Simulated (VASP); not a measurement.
# Mg on the Ga site in GaN, part 6 of 8

Aim: the formation energy and local structure of Mg on the Ga site in GaN. The start is a cell from a database of measured crystal structures.

VASP 6.6.1, plane waves and PAW; the level of theory is named at each step.

So far. Step 7 (Relaxing the atoms): The run ended after 5 ionic steps, 0.020 eV below its first step, once the forces on the free atoms met EDIFFG = -0.03. Step 7 (Relaxing the atoms): Energy at zero smearing: -17.01643 eV.

The database entry behind the starting cell differs from later determinations by our own check (about 0.3 % short, ideal inner coordinate), so it need not match the best structure at ambient conditions.

## 8. Relaxing the defect, spin collinear, charge 0

This step: PBEsol, spin-polarised, with small moments to start from; plane waves and PAW (Mg, Ga, N) (VASP 6.6.1).

System of this step: MgGa149N150. The cell holds 300 atoms: 1 Mg, 149 Ga and 150 N. Its edges and angles: a = 16.087 Å, b = 16.087 Å, c = 15.705 Å, α = 90.0°, β = 90.0°, γ = 120.0°. It derives from GaN. Nearest the centre at fractional (0.133, 0.067, 0.166): Mg1 at 0.02 Å, N226 at 1.94 Å, N238 at 1.94 Å, N241 at 1.98 Å, N151 at 2.00 Å, Ga76 at 3.19 Å, Ga78 at 3.20 Å, Ga19 at 3.21 Å.

Atoms within 3.3 Å of the defect's centre start slightly displaced, with symmetry off, so that a distortion can develop. The atoms relax at the host's fixed cell.

Contents of INCAR:

```
SYSTEM = MgGa149N150
PREC = Normal
ENCUT = 400
EDIFF = 1E-05
NELM = 120
ISMEAR = 0
SIGMA = 0.05
LREAL = Auto
ALGO = Fast
GGA = PS
NBANDS = 809
ISPIN = 2
MAGMOM = 0.6 0 0 0 0 0 0 0 0 0 0 0 0 0 0 0 0 0 0 0 0 0 0 0 0 0 0 0 0 0 0 0 0 0 0 0 0 0 0 0 0 0 0 0 0 0 0 0 0 0 0 0 0 0 0 0 0 0 0 0 0 0 0 0 0 0 0 0 0 0 0 0 0 0 0 0 0 0 0 0 0 0 0 0 0 0 0 0 0 0 0 0 0 0 0 0 0 0 0 0 0 0 0 0 0 0 0 0 0 0 0 0 0 0 0 0 0 0 0 0 0 0 0 0 0 0 0 0 0 0 0 0 0 0 0 0 0 0 0 0 0 0 0 0 0 0 0 0 0 0 0 0 0 0 0 0 0 0 0 0 0 0 0 0 0 0 0 0 0 0 0 0 0 0 0 0 0 0 0 0 0 0 0 0 0 0 0 0 0 0 0 0 0 0 0 0 0 0 0 0 0 0 0 0 0 0 0 0 0 0 0 0 0 0 0 0 0 0 0 0 0 0 0 0 0 0.6 0 0 0 0 0 0 0 0 0 0 0 0.6 0 0 0.6 0 0 0 0 0 0 0 0 0 0 0 0 0 0 0 0 0 0 0 0 0 0 0 0 0 0 0 0 0 0 0 0 0 0 0 0 0 0 0 0 0 0 0 0 0 0 0 0 0 0 0 0 0 0 0 0 0 0 0
LORBIT = 11
LWAVE = True
LCHARG = .TRUE.
IBRION = 2
NSW = 50
ISIF = 2
EDIFFG = -0.03
POTIM = 0.4
MAXMIX = 40
ISYM = 0
```

Contents of POSCAR:

```
MgGa149N150
1.0
   16.0871837305      0.0000000000      0.0000000000
   -8.0435918650     13.9319097855      0.0000000000
    0.0000000000      0.0000000000     15.7045823292
Mg Ga N
1 149 150
Direct
    0.1334255700      0.0663822000      0.1676114600
    0.1333333300      0.0666666700      0.4997214100
[... 1 atom line left out ...]
    0.1303024700      0.2653245500      0.1664670200
[... 8 atom lines left out ...]
    0.1319745000      0.8663875700      0.1678856800
[... 2 atom lines left out ...]
    0.3343177200      0.0698062700      0.1701327000
[... 2 atom lines left out ...]
    0.3313561600      0.2675174900      0.1672092300
[... 41 atom lines left out ...]
    0.9318291200      0.0644210400      0.1675593100
[... 11 atom lines left out ...]
    0.9327156600      0.8654582200      0.1647306900
[... 2 atom lines left out ...]
    0.0702829300      0.1354918300      0.3327637300
[... 1 atom line left out ...]
    0.0652162200      0.1359268000      0.0027600800
[... 9 atom lines left out ...]
    0.0646742100      0.9310382300      0.3323935600
[... 1 atom line left out ...]
    0.0647951400      0.9302831600      0.9981408500
    0.2729268700      0.1355754700      0.3315620100
[... 1 atom line left out ...]
    0.2659300000      0.1317304800      0.9972637000
    0.2666666700      0.3333333300      0.3330547400
[... 1 atom line left out ...]
    0.2666666700      0.3333333300      0.9997214100
[... 6 atom lines left out ...]
    0.2666666700      0.9333333300      0.3330547400
[... 1 atom line left out ...]
    0.2666666700      0.9333333300      0.9997214100
[... 42 atom lines left out ...]
    0.8666666700      0.9333333300      0.3330547400
[... 1 atom line left out ...]
    0.8666666700      0.9333333300      0.9997214100
    0.1343546100      0.0675842100      0.2935579900
[... 1 atom line left out ...]
    0.1329327300      0.0691913400      0.9584504600
    0.1333333300      0.2666666700      0.2919452600
[... 1 atom line left out ...]
    0.1333333300      0.2666666700      0.9586119200
[... 6 atom lines left out ...]
    0.1333333300      0.8666666700      0.2919452600
[... 1 atom line left out ...]
    0.1333333300      0.8666666700      0.9586119200
    0.3333333300      0.0666666700      0.2919452600
[... 1 atom line left out ...]
    0.3333333300      0.0666666700      0.9586119200
    0.3333333300      0.2666666700      0.2919452600
[... 1 atom line left out ...]
    0.3333333300      0.2666666700      0.9586119200
[... 39 atom lines left out ...]
    0.9333333300      0.0666666700      0.2919452600
[... 1 atom line left out ...]
    0.9333333300      0.0666666700      0.9586119200
[... 9 atom lines left out ...]
    0.9333333300      0.8666666700      0.2919452600
[... 1 atom line left out ...]
    0.9333333300      0.8666666700      0.9586119200
    0.0695917200      0.1339647200      0.1254817400
    0.0666666700      0.1333333300      0.4586119200
[... 1 atom line left out ...]
    0.0666666700      0.3333333300      0.1252785900
[... 8 atom lines left out ...]
    0.0673212100      0.9360294800      0.1234703100
    0.0666666700      0.9333333300      0.4586119200
[... 1 atom line left out ...]
    0.2678572900      0.1340708800      0.1261839600
    0.2666666700      0.1333333300      0.4586119200
[... 1 atom line left out ...]
    0.2666666700      0.3333333300      0.1252785900
[... 8 atom lines left out ...]
    0.2666666700      0.9333333300      0.1252785900
[... 32 atom lines left out ...]
    0.8666666700      0.1333333300      0.1252785900
[... 8 atom lines left out ...]
    0.8666666700      0.7333333300      0.1252785900
[... 2 atom lines left out ...]
    0.8666666700      0.9333333300      0.1252785900
[... 1 atom line left out ...]
    0.8666666700      0.9333333300      0.7919452600
```

Contents of KPOINTS:

```
Automatic mesh
0
Gamma
1 1 1
0 0 0
```

The projector-augmented-wave data sets are Mg, Ga and N (PBE family, release 64).

The run is started by

```sh
> export OMP_NUM_THREADS=5
> mpirun -np 1 vasp_gam
```

Output:

```text
[banner, memory and clock lines left out]
running    1 mpi-ranks, on    1 nodes
 distrk:  each k-point on    1 cores,    1 groups
 distr:  one band on    1 cores,    1 groups
 Offloading initialized ...    1 GPUs detected
 POSCAR found type information on POSCAR MgGaN
 POSCAR found :  3 types and     300 ions
 [... a notice as in an earlier step ...]

 LDA part: xc-table for (Slater+PW92), standard interpolation
 POSCAR, INCAR and KPOINTS ok, starting setup
 FFT: planning ... GRIDC
 FFT: planning ... GRID_SOFT
 FFT: planning ... GRID
 WAVECAR not read
 entering main loop
       N       E                     dE             d eps       ncg     rms          rms(c)
DAV:   1     0.807601607147E+04    0.80760E+04   -0.53679E+05  3260   0.115E+03
DAV:   2    -0.125768385161E+04   -0.93337E+04   -0.87992E+04  4022   0.281E+02
DAV:   3    -0.220129590595E+04   -0.94361E+03   -0.92891E+03  3976   0.927E+01
DAV:   4    -0.223082402947E+04   -0.29528E+02   -0.29323E+02  4240   0.168E+01
DAV:   5    -0.223154049670E+04   -0.71647E+00   -0.71497E+00  4160   0.242E+00    0.107E+02
RMM:   6    -0.195332643282E+04    0.27821E+03   -0.10147E+03  3236   0.250E+01    0.446E+01
RMM:   7    -0.196013246867E+04   -0.68060E+01   -0.18967E+02  3236   0.110E+01    0.255E+01
RMM:   8    -0.195576233344E+04    0.43701E+01   -0.16807E+01  3236   0.402E+00    0.544E+00
RMM:   9    -0.195573008177E+04    0.32252E-01   -0.39694E+00  3482   0.151E+00    0.264E+00
RMM:  10    -0.195568450025E+04    0.45582E-01   -0.98887E-01  3543   0.727E-01    0.155E+00
RMM:  11    -0.195570024195E+04   -0.15742E-01   -0.15882E-01  3667   0.283E-01    0.109E+00
RMM:  12    -0.195570766508E+04   -0.74231E-02   -0.26505E-02  3266   0.136E-01    0.572E-01
RMM:  13    -0.195570879638E+04   -0.11313E-02   -0.11772E-02  3249   0.942E-02    0.239E-01
RMM:  14    -0.195570852501E+04    0.27138E-03   -0.50144E-03  3330   0.535E-02    0.113E-01
RMM:  15    -0.195570869126E+04   -0.16626E-03   -0.19607E-03  3643   0.320E-02    0.843E-02
RMM:  16    -0.195570881090E+04   -0.11964E-03   -0.30801E-04  3193   0.150E-02    0.544E-02
RMM:  17    -0.195570889522E+04   -0.84320E-04   -0.16731E-04  3030   0.100E-02    0.451E-02
RMM:  18    -0.195570897560E+04   -0.80380E-04   -0.13932E-04  2860   0.853E-03    0.405E-02
RMM:  19    -0.195570905716E+04   -0.81559E-04   -0.16237E-04  2843   0.832E-03    0.403E-02
RMM:  20    -0.195570913288E+04   -0.75720E-04   -0.17816E-04  3090   0.881E-03    0.352E-02
RMM:  21    -0.195570914172E+04   -0.88323E-05   -0.25955E-03  4721   0.326E-02    0.499E-02
RMM:  22    -0.195570924031E+04   -0.98592E-04   -0.30029E-04  3311   0.126E-02    0.127E-02
RMM:  23    -0.195570924948E+04   -0.91678E-05   -0.33781E-05  2309   0.439E-03
   1 F= -.19557092E+04 E0= -.19556870E+04  d E =-.195571E+04  mag=    -0.5282
 curvature:   0.00 expect dE= 0.000E+00 dE for cont linesearch  0.000E+00
 trial: gam= 0.00000 g(F)=  0.149E+01 g(S)=  0.000E+00 ort = 0.000E+00 (trialstep = 0.100E+01)
 search vector abs. value=  0.149E+01
 bond charge predicted
       N       E                     dE             d eps       ncg     rms          rms(c)
DAV:   1    -0.195626677254E+04   -0.55753E+00   -0.11347E+02  3464   0.106E+01    0.238E+00
RMM:   2    -0.195639218941E+04   -0.12542E+00   -0.20506E+00  3236   0.135E+00    0.122E+00
RMM:   3    -0.195636829624E+04    0.23893E-01   -0.26188E-01  3276   0.467E-01    0.681E-01
RMM:   4    -0.195635227540E+04    0.16021E-01   -0.10923E-01  3236   0.267E-01    0.751E-01
RMM:   5    -0.195635359098E+04   -0.13156E-02   -0.17015E-01  3295   0.285E-01    0.153E+00
RMM:   6    -0.195634171493E+04    0.11876E-01   -0.19496E-02  3466   0.115E-01    0.120E+00
RMM:   7    -0.195636240843E+04   -0.20693E-01   -0.61523E-02  3349   0.154E-01    0.214E-01
RMM:   8    -0.195636408567E+04   -0.16772E-02   -0.71755E-03  3411   0.653E-02    0.202E-01
RMM:   9    -0.195636338663E+04    0.69903E-03   -0.27388E-03  3280   0.403E-02    0.208E-01
RMM:  10    -0.195636290240E+04    0.48423E-03   -0.14549E-03  3249   0.261E-02    0.904E-02
RMM:  11    -0.195636287648E+04    0.25929E-04   -0.45224E-04  3131   0.130E-02    0.526E-02
RMM:  12    -0.195636284713E+04    0.29341E-04   -0.10195E-04  2926   0.697E-03    0.453E-02
RMM:  13    -0.195636280734E+04    0.39798E-04   -0.37370E-05  2416   0.427E-03    0.314E-02
RMM:  14    -0.195636278296E+04    0.24379E-04   -0.39694E-05  2397   0.346E-03    0.179E-02
RMM:  15    -0.195636277654E+04    0.64188E-05   -0.13271E-05  2068   0.255E-03
   2 F= -.19563628E+04 E0= -.19563375E+04  d E =-.653527E+00  mag=    -0.0052
[... from here on, the cycles between the ionic steps are left out ...]
   3 F= -.19563755E+04 E0= -.19563503E+04  d E =-.666295E+00  mag=    -0.0033
   4 F= -.19564302E+04 E0= -.19564048E+04  d E =-.546060E-01  mag=     0.0172
   5 F= -.19564307E+04 E0= -.19564053E+04  d E =-.551834E-01  mag=     0.0028
   6 F= -.19564475E+04 E0= -.19564222E+04  d E =-.168048E-01  mag=     0.0127
   7 F= -.19564495E+04 E0= -.19564242E+04  d E =-.188021E-01  mag=     0.0054
   8 F= -.19564564E+04 E0= -.19564311E+04  d E =-.687959E-02  mag=    -0.0104
   9 F= -.19564564E+04 E0= -.19564311E+04  d E =-.688185E-02  mag=    -0.0054
  10 F= -.19564592E+04 E0= -.19564339E+04  d E =-.282562E-02  mag=    -0.0067
  11 F= -.19564592E+04 E0= -.19564339E+04  d E =-.281928E-02  mag=    -0.0022
  12 F= -.19564602E+04 E0= -.19564349E+04  d E =-.951183E-03  mag=     0.0014
  13 F= -.19564603E+04 E0= -.19564350E+04  d E =-.102129E-02  mag=     0.0015
  14 F= -.19564606E+04 E0= -.19564353E+04  d E =-.308595E-03  mag=     0.0007
  15 F= -.19564607E+04 E0= -.19564355E+04  d E =-.481431E-03  mag=     0.0005
  16 F= -.19564610E+04 E0= -.19564358E+04  d E =-.279811E-03  mag=    -0.0015
  17 F= -.19564611E+04 E0= -.19564359E+04  d E =-.415480E-03  mag=    -0.0008
  18 F= -.19564612E+04 E0= -.19564360E+04  d E =-.652130E-04  mag=    -0.0019
  19 F= -.19564614E+04 E0= -.19564361E+04  d E =-.228134E-03  mag=    -0.0017
  20 F= -.19564614E+04 E0= -.19564362E+04  d E =-.627603E-04  mag=    -0.0017
  21 F= -.19564616E+04 E0= -.19564363E+04  d E =-.185769E-03  mag=    -0.0008
  22 F= -.19564616E+04 E0= -.19564363E+04  d E =0.893217E-05  mag=    -0.0001
  23 F= -.19564617E+04 E0= -.19564364E+04  d E =-.115776E-03  mag=     0.0000
  24 F= -.19564617E+04 E0= -.19564365E+04  d E =-.313289E-04  mag=     0.0008
  25 F= -.19564618E+04 E0= -.19564365E+04  d E =-.933544E-04  mag=     0.0005
  26 F= -.19564618E+04 E0= -.19564366E+04  d E =-.295509E-04  mag=     0.0007
  27 F= -.19564618E+04 E0= -.19564366E+04  d E =-.593174E-04  mag=     0.0006
  28 F= -.19564618E+04 E0= -.19564366E+04  d E =-.990762E-05  mag=     0.0005
  29 F= -.19564619E+04 E0= -.19564366E+04  d E =-.425682E-04  mag=     0.0006
  30 F= -.19564619E+04 E0= -.19564366E+04  d E =-.124722E-04  mag=     0.0006
  31 F= -.19564619E+04 E0= -.19564367E+04  d E =-.396668E-04  mag=     0.0008
 curvature:  -0.34 expect dE=-0.184E-03 dE for cont linesearch -0.136E-05
 trial: gam= 0.76902 g(F)=  0.539E-03 g(S)=  0.000E+00 ort =-0.868E-04 (trialstep = 0.301E+00)
 search vector abs. value=  0.152E-02
 bond charge predicted
       N       E                     dE             d eps       ncg     rms          rms(c)
DAV:   1    -0.195646193649E+04   -0.24648E-04   -0.80699E-03  3286   0.104E-01    0.168E-02
RMM:   2    -0.195646194427E+04   -0.77858E-05   -0.12181E-04  3232   0.113E-02    0.939E-03
RMM:   3    -0.195646194581E+04   -0.15371E-05   -0.17636E-05  2126   0.404E-03
  32 F= -.19564619E+04 E0= -.19564367E+04  d E =-.321952E-04  mag=     0.0008
 trial-energy change:   -0.000032  1 .order   -0.000049   -0.000142    0.000043
 step:   0.2306(harm=  0.2306)  dis= 0.00021  next Energy= -1956.461968 (dE=-0.544E-04)
 reached required accuracy - stopping structural energy minimisation
 writing wavefunctions
```

It took 38 min on 1 × NVIDIA H100 80GB HBM3, 81559 MiB with 1 MPI rank of AMD EPYC 7R13 (Zen 3), card shared with another run, shared host; peak memory 3.4 GiB.

Parts of OUTCAR (step 8):

```text
   k-points           NKPTS =      1   k-points in BZ     NKDIM =      1   number of bands    NBANDS=    809

   NELECT =    1199.0000    total number of electrons

 E-fermi :   2.6899

 spin component 1
 k-point     1 :       0.0000    0.0000    0.0000
  band No.  band energies     occupation
    ...
    597       2.4507      1.00000
    598       2.6359      0.93656
    599       2.6622      0.78389
    600       2.6627      0.77956
    601       4.3949      0.00000
    602       6.0850      0.00000
    603       6.0984      0.00000
    604       6.2729      0.00000
    605       6.2830      0.00000
    606       6.2833      0.00000
    ...

 spin component 2
 k-point     1 :       0.0000    0.0000    0.0000
  band No.  band energies     occupation
    ...
    596       2.4504      1.00000
    597       2.4507      1.00000
    598       2.6359      0.93656
    599       2.6622      0.78388
    600       2.6627      0.77956
    601       4.3949      0.00000
    602       6.0850      0.00000
    603       6.0984      0.00000
    604       6.2729      0.00000
    605       6.2830      0.00000
    ...

  Total      -58.9675251    -59.5701747    -62.7350021     -0.4866084      0.0296509      0.0416825
  in kB      -26.8414774    -27.1157980    -28.5563985     -0.2214997      0.0134968      0.0189735
  external PRESSURE =     -27.5045580 kB  Pullay stress =       0.0000000 kB

 POSITION                                       TOTAL-FORCE (eV/Angst)
 -----------------------------------------------------------------------------------
      1.60929      0.92922      2.59907        -0.001647      0.001356     -0.002906
      1.61154      0.92926      7.83144        -0.001683      0.001618     -0.000949
      1.60764      0.92972     13.08958         0.000874     -0.001329     -0.005983
     -0.00938      3.70672      2.60770        -0.000888     -0.006166      0.003727
     -0.00016      3.71537      7.84927         0.000294     -0.001043     -0.000254
     -0.00006      3.71628     13.07951         0.000954     -0.002414     -0.005596
     -1.61024      6.50762      2.61385         0.001256      0.001111     -0.001414
     -1.60870      6.50156      7.84897        -0.003343     -0.001122      0.007177
     -1.60869      6.50159     13.08309        -0.009275     -0.005142     -0.001385
     -3.21410      9.28640      2.61305        -0.000209     -0.001033      0.001738
     -3.21732      9.28800      7.84908        -0.007261     -0.003108     -0.001362
     -3.21783      9.28862     13.08206        -0.000792     -0.003219      0.002557
     -4.83863     12.07352      2.60673         0.000415     -0.002578      0.001770
     -4.82569     12.07374      7.84946        -0.003928      0.001256      0.001444
     -4.82597     12.07563     13.07919         0.001693      0.000676      0.001823
      4.82236      0.94279      2.60677        -0.002301      0.001219     -0.001804
      4.82896      0.93008      7.85042        -0.002831      0.000180     -0.002517
      4.82575      0.92828     13.07953         0.000620     -0.001670      0.003245
      3.22486      3.70684      2.60787        -0.000044      0.001726     -0.000424
      3.21937      3.71658      7.85090        -0.001670      0.001116     -0.002653
      3.21597      3.71624     13.07922        -0.002117      0.004639      0.003432
      1.60752      6.49773      2.61253         0.002039      0.000327     -0.000546
      1.60890      6.50072      7.84779        -0.000282      0.000261      0.000667
      1.60874      6.50147     13.08307        -0.004395      0.003540      0.008801
[...]
-----------------------------------------------------------------------------------
    total drift:                                0.093372     -0.084726     -0.009700

  FREE ENERGIE OF THE ION-ELECTRON SYSTEM (eV)
  ---------------------------------------------------
  free  energy   TOTEN  =     -1956.4619458084 eV

  energy  without entropy=    -1956.4114633412  energy(sigma->0) =    -1956.43670457

 magnetization (x)
# of ion       s       p       d       tot
------------------------------------------
    1        0.000   0.000   0.000   0.000
    2        0.000   0.000   0.000   0.000
    3        0.000   0.000   0.000   0.000
    4        0.000   0.000   0.000   0.000
    5        0.000   0.000   0.000   0.000
    6        0.000   0.000   0.000   0.000
    7        0.000   0.000   0.000   0.000
    8       -0.000  -0.000  -0.000  -0.000
    9        0.000   0.000   0.000   0.000
   10        0.000   0.000   0.000   0.000
   11       -0.000  -0.000   0.000  -0.000
   12        0.000   0.000  -0.000   0.000
   13        0.000   0.000   0.000   0.000
   14        0.000   0.000   0.000   0.000
   15        0.000   0.000   0.000   0.000
   16        0.000   0.000   0.000   0.000
   17        0.000   0.000   0.000   0.000
   18        0.000   0.000   0.000   0.000
   19        0.000   0.000   0.000   0.000
   20        0.000   0.000   0.000   0.000
   21        0.000   0.000   0.000   0.000
   22        0.000   0.000   0.000   0.000
   23       -0.000   0.000   0.000   0.000
[...]
--------------------------------------------------
tot         -0.000  -0.000   0.000  -0.000

[... 5 parts as in an earlier step ...]

[... 4 further parts left out ...]
```

Step by step (22 of 32):

| step | energy less that of the first step (eV) | largest force (eV/Å) |
| --- | --- | --- |
| 1 | 0.0000 | 2.1512 |
| 2 | -0.6535 | 0.5735 |
| 4 | -0.7209 | 0.2301 |
| 5 | -0.7215 | 0.2483 |
| 7 | -0.7403 | 0.0969 |
| 8 | -0.7472 | 0.0805 |
| 10 | -0.7500 | 0.0638 |
| 11 | -0.7500 | 0.0631 |
| 13 | -0.7510 | 0.0477 |
| 14 | -0.7513 | 0.0481 |
| 16 | -0.7518 | 0.0444 |
| 17 | -0.7519 | 0.0363 |
| 19 | -0.7521 | 0.0399 |
| 20 | -0.7522 | 0.0441 |
| 22 | -0.7523 | 0.0382 |
| 23 | -0.7524 | 0.0303 |
| 25 | -0.7525 | 0.0370 |
| 26 | -0.7526 | 0.0378 |
| 28 | -0.7526 | 0.0377 |
| 29 | -0.7526 | 0.0339 |
| 31 | -0.7527 | 0.0341 |
| 32 | -0.7527 | 0.0293 |

The atoms that moved most (Å):

| atom | dx | dy | dz | length |
| --- | --- | --- | --- | --- |
| N226 | -0.105 | 0.028 | -0.029 | 0.112 |
| N238 | 0.011 | -0.110 | 0.002 | 0.111 |
| Ga91 | -0.094 | -0.037 | 0.024 | 0.104 |
| Ga16 | 0.006 | -0.030 | -0.065 | 0.072 |
| N241 | 0.050 | 0.028 | -0.041 | 0.070 |
| Ga78 | 0.034 | -0.030 | -0.039 | 0.060 |
| Ga93 | 0.008 | 0.030 | 0.047 | 0.056 |
| Ga19 | 0.046 | -0.020 | -0.018 | 0.053 |

Numbers from this step:

* electronic cycles: 154
* electrons: 1199
* free energy (TOTEN): -1956.4619 eV
* energy at zero smearing: -1956.4367 eV
* Fermi energy: 2.690 eV
* moment of the cell, from the last line of the log: 0 μB

The spin moment in the PAW sphere vanishes on all atoms.

[end of part 6 of 8]

[Lines on the potential files, build, host, timing and source positions are cut from VASP's logs without a mark.]

[Logs are printed without paths, hosts, clocks, repeated set-up lines and the standing remarks that a program may print on its own settings, such as how far it seeks lower states.]

[Hosts, paths, dates, database ids (printed as entryN), source tags and the programs' standing remarks are cut or masked in the printed files.]

[In band tables of VASP the shares of atoms and orbitals are scaled to a sum of 1 inside the atoms' spheres.]

[Runs that stopped without an error message from VASP are left out.]
